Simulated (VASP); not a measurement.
# CeO2 (Fm-3m) in VASP: notebook

One crystal, CeO2, is run at these levels: PBE; tasks: single point.

All numbers are computed with VASP 6.6.1; they aren't measurements. Logs are shortened: lines on timing, memory, paths and dates and some standing lists are left out, and cuts for length are marked.

## (1) The structure

It takes space group Fm-3m (No. 225, cubic). The conventional cell has a = 5.464 Å, b = 5.464 Å, c = 5.464 Å, α = 90.00°, β = 90.00°, γ = 90.00°. Ce (site symmetry m-3m) is surrounded by 8 O at 2.37 Å. O (site symmetry -43m) is surrounded by 4 Ce at 2.37 Å.

## (2) Single point, PBE

Input file INCAR:

```
PREC     = Accurate       # precision mode
ENCUT    = 520            # plane-wave cutoff, eV
EDIFF    = 1E-6           # SCF threshold, eV
ISMEAR   = 0              # smearing method
SIGMA    = 0.05           # smearing width, eV
LREAL    = False          # projectors in reciprocal space
LASPH    = True           # aspherical terms in the spheres
NELM     = 80             # most SCF steps
ALGO     = Normal         # electronic algorithm
ISIF     = 2              # what is computed and relaxed
LWAVE    = False          # write WAVECAR
LCHARG   = False          # write CHGCAR
GGA      = PE             # functional
NBANDS   = 19             # bands
```

Input file KPOINTS:

```
Automatic mesh
0
Gamma
  12 12 12
```

Input file POSCAR:

```
CeO2
1.0
    0.0000000000      2.7321272385      2.7321272385
    2.7321272385      0.0000000000      2.7321272385
    2.7321272385      2.7321272385      0.0000000000
Ce O
1 2
Direct
    0.0000000000      0.0000000000      0.0000000000
    0.2500000000      0.2500000000      0.2500000000
    0.7500000000      0.7500000000      0.7500000000
```

Potentials or basis: VASP PAW PBE potentials, release 64 (Ce, O).

Command:

```console
> cat potpaw_PBE.64/Ce/POTCAR potpaw_PBE.64/O/POTCAR > POTCAR
> mpirun -np 1 vasp_std > vasp.out
```

OUTCAR:

```text
PREC = Accurate
   ENCUT = 520
   EDIFF = 1E-6
   ISMEAR = 0
   LREAL = False
   LASPH = True
   NELM = 80
   ISIF = 2
   GGA = PE

 ion  position               nearest neighbor table
   1  0.000  0.000  0.000-   3 2.37   3 2.37   3 2.37   2 2.37   2 2.37   2 2.37   3 2.37   2 2.37

   2  0.250  0.250  0.250-   1 2.37   1 2.37   1 2.37   1 2.37
   3  0.750  0.750  0.750-   1 2.37   1 2.37   1 2.37   1 2.37

  LATTYP: Found a face centered cubic cell.
 ALAT       =     5.4642544770

  Lattice vectors:

 A1 = (   0.0000000000,   2.7321272385,   2.7321272385)
 A2 = (   2.7321272385,   0.0000000000,   2.7321272385)
 A3 = (   2.7321272385,   2.7321272385,   0.0000000000)

Analysis of symmetry for initial positions (statically):
=====================================================================
 Subroutine PRICEL returns:
 Original cell was already a primitive cell.

 Routine SETGRP: Setting up the symmetry group for a
 face centered cubic supercell.

 Subroutine GETGRP returns: Found 48 space group operations
 (whereof 48 operations were pure point group operations)
 out of a pool of 48 trial point group operations.

The static configuration has the point symmetry O_h .

Analysis of symmetry for dynamics (positions and initial velocities):
=====================================================================
 Subroutine PRICEL returns:
 Original cell was already a primitive cell.

 Routine SETGRP: Setting up the symmetry group for a
 face centered cubic supercell.

 Subroutine GETGRP returns: Found 48 space group operations
 (whereof 48 operations were pure point group operations)
 out of a pool of 48 trial point group operations.

The dynamic configuration has the point symmetry O_h .

 Subroutine INISYM returns: Found 48 space group operations
 (whereof 48 operations are pure point group operations),
 and found     1 'primitive' translations

----------------------------------------------------------------------------------------

                                     Primitive cell

  volume of cell :      40.7880

  direct lattice vectors                    reciprocal lattice vectors
     0.000000000  2.732127238  2.732127238    -0.183007582  0.183007582  0.183007582
     2.732127238  0.000000000  2.732127238     0.183007582 -0.183007582  0.183007582
     2.732127238  2.732127238  0.000000000     0.183007582  0.183007582 -0.183007582

  length of vectors
     3.863811395  3.863811395  3.863811395     0.316978430  0.316978430  0.316978430

  position of ions in fractional coordinates (direct lattice)
     0.000000000  0.000000000  0.000000000
     0.250000000  0.250000000  0.250000000
     0.750000000  0.750000000  0.750000000

  ion indices of the primitive-cell ions
   primitive index   ion index
                 1           1
                 2           2
                 3           3

----------------------------------------------------------------------------------------

 KPOINTS: Automatic mesh

Automatic generation of k-mesh.
 Grid dimensions read from file:
 generate k-points for:   12   12   12

 Generating k-lattice:

  Cartesian coordinates                     Fractional coordinates (reciprocal lattice)
    -0.015250632  0.015250632  0.015250632     0.083333333  0.000000000  0.000000000
     0.015250632 -0.015250632  0.015250632     0.000000000  0.083333333  0.000000000
     0.015250632  0.015250632 -0.015250632     0.000000000  0.000000000  0.083333333

  Length of vectors
     0.026414869  0.026414869  0.026414869

  Shift w.r.t. Gamma in fractional coordinates (k-lattice)
     0.000000000  0.000000000  0.000000000

 Subroutine IBZKPT returns following result:
 ===========================================

 Found     72 irreducible k-points:

 Following reciprocal coordinates:
            Coordinates               Weight
  0.000000  0.000000  0.000000      1.000000
  0.083333  0.000000  0.000000      8.000000
  0.166667  0.000000  0.000000      8.000000
  0.250000  0.000000  0.000000      8.000000
  0.333333  0.000000  0.000000      8.000000
  0.416667  0.000000  0.000000      8.000000
[... 16 lines left out ...]
  0.500000  0.166667  0.000000     24.000000
 -0.416667  0.166667  0.000000     24.000000
 [... further k-points ...]
   k-points           NKPTS =     72   k-points in BZ     NKDIM =     72   number of bands    NBANDS=     19
   number of dos      NEDOS =    301   number of ions     NIONS =      3
   total plane-waves  NPLWV =  27000
   dimension x,y,z NGX =    30 NGY =   30 NGZ =   30
   dimension x,y,z NGXF=    60 NGYF=   60 NGZF=   60
   ions per type =               1   2
   NGX,Y,Z   is equivalent  to a cutoff of  12.91, 12.91, 12.91 a.u.
   NGXF,Y,Z  is equivalent  to a cutoff of  25.82, 25.82, 25.82 a.u.
 SYSTEM =  unknown system
   PREC   = accura    normal or accurate (medium, high low for compatibility)
   ISTART =      0    job   : 0-new  1-cont  2-samecut
   ICHARG =      2    charge: 1-file 2-atom 10-const
   ISPIN  =      1    spin polarized calculation?
   LNONCOLLINEAR =      F non collinear calculations
   LSORBIT =      F    spin-orbit coupling
   LASPH  =      T    aspherical Exc in radial PAW
   ENCUT  =  520.0 eV  38.22 Ry    6.18 a.u.   7.18  7.18  7.18*2*pi/ulx,y,z
   NELM   =     80;   NELMIN=  2; NELMDL= -5     # of ELM steps
   EDIFF  = 0.1E-05   stopping-criterion for ELM
   LREAL  =      F    real-space projection
   EDIFFG = 0.1E-04   stopping-criterion for IOM
   NSW    =      0    number of steps for IOM
   IBRION =     -1    ionic relax: 0-MD 1-quasi-New 2-CG
   NFREE  =      0    steps in history (QN), initial steepest desc. (CG)
   ISIF   =      2    stress and relaxation
   ISYM   =      2    0-nonsym 1-usesym 2-fastsym
   POTIM  = 0.5000    time-step for ionic-motion
   TEBEG  =    0.0;   TEEND  =   0.0 temperature during run
   PSTRESS=    0.0 pullay stress
   NELECT =      24.0000    total number of electrons
   NUPDOWN=      -1.0000    fix difference up-down
   EMIN   =  10.00;   EMAX   =-10.00  energy-range for DOS
   EFERMI =   0.00;   METHOD = LEGACY
   ISMEAR =     0;   SIGMA  =   0.05  broadening in eV -4-tet -1-fermi 0-gaus
   EFERMI_NEDOS =   21; number of points for ismear=-14 and -15
   IALGO  =     38    algorithm
   IMIX   =      4    mixing-type and parameters
     AMIX     =   0.40;   BMIX     =  1.00
     AMIX_MAG =   1.60;   BMIX_MAG =  1.00
  volume/ion in A,a.u.               =      13.60        91.75
  Fermi-wavevector in a.u.,A,eV,Ry     =   1.371832  2.592387 25.605125  1.881924
  Thomas-Fermi vector in A             =   2.497494
   LORBIT       =      0    0 simple, 1 ext, 2 COOP (PROOUT), +10 PAW based schemes
   GGA     = PE    functional components
   LHFCALC =     F    Hartree Fock is set to
   AEXX    =    0.0000 exact exchange contribution
   IVDW    =     0    specifies the selected vdW correction
   LEPSILON=     F    determine dielectric tensor
   LRPA    =     F    only Hartree local field effects (RPA)
 non-spin polarized calculation
 Gauss-broadening in eV      SIGMA  =   0.05
  energy-cutoff  :      520.00
  volume of cell :       40.79
 maximum number of plane-waves:      1113
 NGX is ok and might be reduce to    30
   NGX = 15   NGY = 15   NGZ = 15

 number of electron      23.9999992 magnetization

 Free energy of the ion-electron system (eV)
  ---------------------------------------------------
  ext. energy  EPLUGINS =         0.00000000
  ---------------------------------------------------
  free energy    TOTEN  =       -26.23008228 eV

  energy without entropy =      -26.23008228  energy(sigma->0) =      -26.23008228

 E-fermi :   5.3463     XC(G=0): -11.1672

 val. band max:        5.0398694728   @ k =  -0.2500   0.2500   0.0000
 cond. band min:       6.9061907271   @ k =   0.5000   0.0000   0.0000
 fundamental gap:      1.8663212544
 Fermi energy:         5.3463181636

 k-point     1 :       0.0000    0.0000    0.0000
  band No.  band energies     occupation
      1     -27.4322      2.00000
      2     -11.2245      2.00000
      3     -10.2771      2.00000
      4      -9.6102      2.00000
      5      -9.6102      2.00000
      6      -9.6102      2.00000
[... 11 lines left out ...]
     18       7.8432      0.00000
     19       7.8432      0.00000

 k-point     2 :       0.0833    0.0000    0.0000
  band No.  band energies     occupation
      1     -27.4206      2.00000
      2     -11.4882      2.00000
      3     -10.3275      2.00000
      4      -9.6256      2.00000
      5      -9.6256      2.00000
      6      -9.3380      2.00000
[... 11 lines left out ...]
     18       7.7996      0.00000
     19       7.7996      0.00000

 k-point     3 :       0.1667    0.0000    0.0000
  band No.  band energies     occupation
      1     -27.3877      2.00000
      2     -11.9911      2.00000
      3     -10.4835      2.00000
      4      -9.6670      2.00000
      5      -9.6670      2.00000
      6      -8.7823      2.00000
[... 11 lines left out ...]
     18       7.7136      0.00000
     19       7.7136      0.00000

 k-point     4 :       0.2500    0.0000    0.0000
  band No.  band energies     occupation
      1     -27.3421      2.00000
      2     -12.4889      2.00000
      3     -10.6878      2.00000
      4      -9.7224      2.00000
      5      -9.7224      2.00000
      6      -8.1995      2.00000
[... 11 lines left out ...]
     18       7.6576      0.00000
     19       7.6576      0.00000

 k-point     5 :       0.3333    0.0000    0.0000
  band No.  band energies     occupation
      1     -27.2958      2.00000
      2     -12.8920      2.00000
      3     -10.8769      2.00000
      4      -9.7763      2.00000
      5      -9.7763      2.00000
      6      -7.7037      2.00000
[... 11 lines left out ...]
     18       7.6544      0.00000
     19       7.6544      0.00000
[... 334 lines left out ...]
      2     -12.7945      2.00000
      3     -11.1481      2.00000
      4      -9.8775      2.00000
      5      -9.3932      2.00000
      6      -7.8367      2.00000
[... 11 lines left out ...]
     18       7.6176      0.00000
     19       7.6319      0.00000

 k-point    22 :       0.4167    0.1667    0.0000
  band No.  band energies     occupation
      1     -27.2578      2.00000
      2     -13.0105      2.00000
      3     -11.5215      2.00000
      4      -9.9113      2.00000
      5      -9.1740      2.00000
      6      -7.5939      2.00000
[... 11 lines left out ...]
     18       7.6055      0.00000
     19       7.7321      0.00000

 k-point    23 :       0.5000    0.1667    0.0000
  band No.  band energies     occupation
      1     -27.2334      2.00000
      2     -13.1125      2.00000
      3     -11.7812      2.00000
      4      -9.9140      2.00000
      5      -9.0243      2.00000
      6      -7.4735      2.00000
[... 11 lines left out ...]
     18       7.5885      0.00000
     19       7.8160      0.00000

 k-point    24 :      -0.4167    0.1667    0.0000
  band No.  band energies     occupation
      1     -27.2303      2.00000
      2     -13.0944      2.00000
      3     -11.8891      2.00000
      4      -9.8851      2.00000
      5      -8.9392      2.00000
      6      -7.5105      2.00000
[... 11 lines left out ...]
     18       7.5510      0.00000
     19       7.8283      0.00000

 [... further k-points ...]
[... 5 lines left out ...]
  --------------------------------------------------------------------------------------
  -------------------------------------------------------------------------------------
  Total       -0.0114245     -0.0114245     -0.0114245     -0.0000000      0.0000000      0.0000000
  in kB       -0.4487621     -0.4487621     -0.4487621     -0.0000000      0.0000000      0.0000000
  external PRESSURE =      -0.4487621 kB  Pullay stress =       0.0000000 kB

 VOLUME and BASIS-vectors are now :
 -----------------------------------------------------------------------------
  energy-cutoff  :      520.00
  volume of cell :       40.79
      direct lattice vectors                 reciprocal lattice vectors
     0.000000000  2.732127238  2.732127238    -0.183007582  0.183007582  0.183007582
     2.732127238  0.000000000  2.732127238     0.183007582 -0.183007582  0.183007582
     2.732127238  2.732127238  0.000000000     0.183007582  0.183007582 -0.183007582

 POSITION                                       TOTAL-FORCE (eV/Angst)
 -----------------------------------------------------------------------------------
      0.00000      0.00000      0.00000         0.000000     -0.000000     -0.000000
      1.36606      1.36606      1.36606         0.000000      0.000000      0.000000
      4.09819      4.09819      4.09819        -0.000000     -0.000000     -0.000000
 -----------------------------------------------------------------------------------
    total drift:                                0.000000     -0.000000      0.000000

  FREE ENERGIE OF THE ION-ELECTRON SYSTEM (eV)
  ---------------------------------------------------
  free  energy   TOTEN  =       -26.2300822850 eV

  energy  without entropy=      -26.2300822850  energy(sigma->0) =      -26.23008228
```

Wall time 84 s (1 thread of Intel Xeon Platinum 8375C at 2.90GHz (Ice Lake), shared host); peak memory 0.22 GiB.

Results:

```
Free energy            : -26.2301 eV
Pressure               : 0.0 GPa
Band gap on the k mesh : 1.87 eV, indirect (least direct gap 1.97 eV)
```

Caveat: spin-orbit coupling is left out, which moves the levels of the heavy elements; without U or exact exchange the f levels are misplaced, which can shift volumes.

(Continued in part 2 of 2.)
